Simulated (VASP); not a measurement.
# SrIr2 (Fd-3m) in VASP: notebook, part 2 of 2

VASP 6.6.1. Earlier steps stand in the parts before.

## Step 3: Single point, PBEsol

This run uses another cell than the first one, of 18.26 Å³/atom, 0.923 times its volume.

INCAR

```
PREC = Accurate ; ENCUT = 520
EDIFF = 1E-6 ; ISMEAR = -1
SIGMA = 0.15 ; LREAL = False
LASPH = True ; NELM = 100
ALGO = Fast ; ISIF = 2
LWAVE = False ; LCHARG = False
GGA = PS ; NBANDS = 37
```

KPOINTS

```
Automatic mesh
0
Gamma
  6 6 6
```

POSCAR

```
SrIr2
1.0
    0.0000000000      3.7979665945      3.7979665945
    3.7979665945      0.0000000000      3.7979665945
    3.7979665945      3.7979665945      0.0000000000
Sr Ir
2 4
Direct
    0.0000000000      0.0000000000      0.0000000000
    0.2500000000      0.2500000000      0.2500000000
    0.6250000000      0.6250000000      0.6250000000
    0.1250000000      0.6250000000      0.6250000000
    0.6250000000      0.6250000000      0.1250000000
    0.6250000000      0.1250000000      0.6250000000
```

Potentials or basis: VASP PAW PBE potentials, release 64 (Sr_sv, Ir).

Command:

```console
$ cat potpaw_PBE.64/Sr_sv/POTCAR potpaw_PBE.64/Ir/POTCAR > POTCAR
$ mpirun -np 1 vasp_std > vasp.out
```

OUTCAR:

```text
PREC = Accurate
   ENCUT = 520
   EDIFF = 1E-6
   ISMEAR = -1
   LREAL = False
   LASPH = True
   NELM = 100
   ISIF = 2
   GGA = PS

 ion  position               nearest neighbor table
   1  0.000  0.000  0.000-   3 3.15   5 3.15   6 3.15   3 3.15   4 3.15   5 3.15   3 3.15   4 3.15
                             6 3.15   4 3.15   5 3.15   6 3.15   2 3.29   2 3.29   2 3.29   2 3.29
   2  0.250  0.250  0.250-   4 3.15   5 3.15   6 3.15   3 3.15   4 3.15   6 3.15   3 3.15   4 3.15
                             5 3.15   3 3.15   5 3.15   6 3.15   1 3.29   1 3.29   1 3.29   1 3.29
   3  0.625  0.625  0.625-   4 2.69   5 2.69   6 2.69   5 2.69   6 2.69   4 2.69   1 3.15   2 3.15
                             1 3.15   2 3.15   1 3.15   2 3.15
   4  0.125  0.625  0.625-   3 2.69   5 2.69   6 2.69   3 2.69   5 2.69   6 2.69   2 3.15   1 3.15
                             1 3.15   2 3.15   2 3.15   1 3.15
   5  0.625  0.625  0.125-   3 2.69   3 2.69   4 2.69   6 2.69   6 2.69   4 2.69   1 3.15   2 3.15
                             1 3.15   2 3.15   1 3.15   2 3.15
   6  0.625  0.125  0.625-   3 2.69   5 2.69   3 2.69   4 2.69   5 2.69   4 2.69   2 3.15   1 3.15
                             2 3.15   2 3.15   1 3.15   1 3.15

  LATTYP: Found a face centered cubic cell.
 ALAT       =     7.5959331890

  Lattice vectors:

 A1 = (   0.0000000000,   3.7979665945,   3.7979665945)
 A2 = (   3.7979665945,   0.0000000000,   3.7979665945)
 A3 = (   3.7979665945,   3.7979665945,   0.0000000000)

Analysis of symmetry for initial positions (statically):
=====================================================================
 Subroutine PRICEL returns:
 Original cell was already a primitive cell.

 Routine SETGRP: Setting up the symmetry group for a
 face centered cubic supercell.

 Subroutine GETGRP returns: Found 48 space group operations
 (whereof 24 operations were pure point group operations)
 out of a pool of 48 trial point group operations.

The static configuration has the point symmetry T_d .
 The point group associated with its full space group is O_h .

Analysis of symmetry for dynamics (positions and initial velocities):
=====================================================================
 Subroutine PRICEL returns:
 Original cell was already a primitive cell.

 Routine SETGRP: Setting up the symmetry group for a
 face centered cubic supercell.

 Subroutine GETGRP returns: Found 48 space group operations
 (whereof 24 operations were pure point group operations)
 out of a pool of 48 trial point group operations.

The dynamic configuration has the point symmetry T_d .
 The point group associated with its full space group is O_h .

 Subroutine INISYM returns: Found 48 space group operations
 (whereof 24 operations are pure point group operations),
 and found     1 'primitive' translations

----------------------------------------------------------------------------------------

                                     Primitive cell

  volume of cell :     109.5679

  direct lattice vectors                    reciprocal lattice vectors
     0.000000000  3.797966595  3.797966595    -0.131649394  0.131649394  0.131649394
     3.797966595  0.000000000  3.797966595     0.131649394 -0.131649394  0.131649394
     3.797966595  3.797966595  0.000000000     0.131649394  0.131649394 -0.131649394

  length of vectors
[... 51 lines left out ...]
  0.166667  0.166667  0.000000      6.000000
  0.333333  0.166667  0.000000     24.000000
[... 8 lines left out ...]
 -0.333333  0.333333  0.166667     24.000000
 -0.333333  0.500000  0.166667     12.000000
   k-points           NKPTS =     16   k-points in BZ     NKDIM =     16   number of bands    NBANDS=     37
   number of dos      NEDOS =    301   number of ions     NIONS =      6
   total plane-waves  NPLWV =  64000
   dimension x,y,z NGX =    40 NGY =   40 NGZ =   40
   dimension x,y,z NGXF=    80 NGYF=   80 NGZF=   80
   ions per type =               2   4
   NGX,Y,Z   is equivalent  to a cutoff of  12.38, 12.38, 12.38 a.u.
   NGXF,Y,Z  is equivalent  to a cutoff of  24.76, 24.76, 24.76 a.u.
 SYSTEM =  unknown system
   PREC   = accura    normal or accurate (medium, high low for compatibility)
   ISTART =      0    job   : 0-new  1-cont  2-samecut
   ICHARG =      2    charge: 1-file 2-atom 10-const
   ISPIN  =      1    spin polarized calculation?
   LNONCOLLINEAR =      F non collinear calculations
   LSORBIT =      F    spin-orbit coupling
   LASPH  =      T    aspherical Exc in radial PAW
   ENCUT  =  520.0 eV  38.22 Ry    6.18 a.u.   9.99  9.99  9.99*2*pi/ulx,y,z
   NELM   =    100;   NELMIN=  2; NELMDL= -5     # of ELM steps
   EDIFF  = 0.1E-05   stopping-criterion for ELM
   LREAL  =      F    real-space projection
   EDIFFG = 0.1E-04   stopping-criterion for IOM
   NSW    =      0    number of steps for IOM
   IBRION =     -1    ionic relax: 0-MD 1-quasi-New 2-CG
   NFREE  =      0    steps in history (QN), initial steepest desc. (CG)
   ISIF   =      2    stress and relaxation
   ISYM   =      2    0-nonsym 1-usesym 2-fastsym
   POTIM  = 0.5000    time-step for ionic-motion
   TEBEG  =    0.0;   TEEND  =   0.0 temperature during run
   PSTRESS=    0.0 pullay stress
   NELECT =      56.0000    total number of electrons
   NUPDOWN=      -1.0000    fix difference up-down
   EMIN   =  10.00;   EMAX   =-10.00  energy-range for DOS
   EFERMI =   0.00;   METHOD = LEGACY
   ISMEAR =    -1;   SIGMA  =   0.15  broadening in eV -4-tet -1-fermi 0-gaus
   EFERMI_NEDOS =   21; number of points for ismear=-14 and -15
   IALGO  =     68    algorithm
   IMIX   =      4    mixing-type and parameters
     AMIX     =   0.40;   BMIX     =  1.00
     AMIX_MAG =   1.60;   BMIX_MAG =  1.00
  volume/ion in A,a.u.               =      18.26       123.23
  Fermi-wavevector in a.u.,A,eV,Ry     =   1.308910  2.473481 23.310110  1.713245
  Thomas-Fermi vector in A             =   2.439545
   LORBIT       =      0    0 simple, 1 ext, 2 COOP (PROOUT), +10 PAW based schemes
   GGA     = PS    functional components
   LHFCALC =     F    Hartree Fock is set to
   AEXX    =    0.0000 exact exchange contribution
   IVDW    =     0    specifies the selected vdW correction
   LEPSILON=     F    determine dielectric tensor
   LRPA    =     F    only Hartree local field effects (RPA)
 non-spin polarized calculation
 RMM-DIIS sequential band-by-band and
  energy-cutoff  :      520.00
  volume of cell :      109.57
 maximum number of plane-waves:      2966
   NGX = 19   NGY = 19   NGZ = 19

 number of electron      56.0000003 magnetization

 Free energy of the ion-electron system (eV)
  ---------------------------------------------------
  ext. energy  EPLUGINS =         0.00000000
  ---------------------------------------------------
  free energy    TOTEN  =       -44.53673363 eV

  energy without entropy =      -44.11830448  energy(sigma->0) =      -44.32751906

 E-fermi :   6.3171     XC(G=0): -12.2253

 val. band max:        6.2779614502   @ k =   0.3333   0.1667   0.0000
 cond. band min:       6.3237755610   @ k =   0.5000   0.0000   0.0000
 fundamental gap:      0.0458141108
 Fermi energy:         6.3171060877

 k-point     1 :       0.0000    0.0000    0.0000
  band No.  band energies     occupation
      1     -27.5942      2.00000
      2     -27.3430      2.00000
      3     -10.0795      2.00000
      4     -10.0795      2.00000
      5     -10.0795      2.00000
      6      -9.4641      2.00000
[... 629 lines left out ...]
     36      10.7727      0.00000
     37      11.9235      0.00000

------------------------ aborting loop because EDIFF is reached ----------------------------------------

  FORCE on cell =-STRESS in cart. coord.  units (eV):
  Direction    XX          YY          ZZ          XY          YZ          ZX
  --------------------------------------------------------------------------------------
  -------------------------------------------------------------------------------------
  Total        2.7505562      2.7505562      2.7505562     -0.0000000      0.0000000      0.0000000
  in kB       40.2205204     40.2205204     40.2205204     -0.0000000      0.0000000      0.0000000
  external PRESSURE =      40.2205204 kB  Pullay stress =       0.0000000 kB

 VOLUME and BASIS-vectors are now :
 -----------------------------------------------------------------------------
  energy-cutoff  :      520.00
  volume of cell :      109.57
      direct lattice vectors                 reciprocal lattice vectors
     0.000000000  3.797966595  3.797966595    -0.131649394  0.131649394  0.131649394
     3.797966595  0.000000000  3.797966595     0.131649394 -0.131649394  0.131649394
     3.797966595  3.797966595  0.000000000     0.131649394  0.131649394 -0.131649394

 POSITION                                       TOTAL-FORCE (eV/Angst)
 -----------------------------------------------------------------------------------
      0.00000      0.00000      0.00000        -0.000000      0.000000      0.000000
      1.89898      1.89898      1.89898         0.000000     -0.000000      0.000000
      4.74746      4.74746      4.74746        -0.000000     -0.000000     -0.000000
      4.74746      2.84847      2.84847        -0.000000     -0.000000     -0.000000
      2.84847      2.84847      4.74746        -0.000000     -0.000000     -0.000000
      2.84847      4.74746      2.84847        -0.000000     -0.000000     -0.000000
 -----------------------------------------------------------------------------------
    total drift:                                0.000000      0.000000      0.000000

  FREE ENERGIE OF THE ION-ELECTRON SYSTEM (eV)
  ---------------------------------------------------
  free  energy   TOTEN  =       -44.5367336340 eV

  energy  without entropy=      -44.1183044833  energy(sigma->0) =      -44.32751906
```

stdout:

```text
POSCAR found type information on POSCAR SrIr
 POSCAR found :  2 types and       6 ions
 scaLAPACK will be used
 -----------------------------------------------------------------------------
|                                                                             |
|                                                                             |
|     You enforced a specific xc type in the INCAR file but a different       |
|     I HOPE YOU KNOW WHAT YOU ARE DOING!                                     |
|                                                                             |
 -----------------------------------------------------------------------------

 LDA part: xc-table for (Slater+PW92), standard interpolation
 POSCAR, INCAR and KPOINTS ok, starting setup
 FFT: planning ... GRIDC
 FFT: planning ... GRID_SOFT
 FFT: planning ... GRID
 WAVECAR not read
 entering main loop
WARNING in EDDRMM: call to ZHEGV failed, returncode =   6  3     26
WARNING in EDDRMM: call to ZHEGV failed, returncode =   8  4     17
WARNING in EDDRMM: call to ZHEGV failed, returncode =   6  3     25
WARNING in EDDRMM: call to ZHEGV failed, returncode =   8  4     13
```

It took 1.8 min on 1 thread of Intel Xeon Platinum 8488C (Sapphire Rapids), shared host; peak memory 0.26 GiB.

Results:

* Free energy: -44.5367 eV
* Pressure: 4.0 GPa
* Band gap on the k mesh: none (metal or under the smearing width)

Caveat: the PAW data sets were made with another functional, which shifts forces and pressure a little. The run has no spin-orbit coupling, so splittings on Ir are missing.
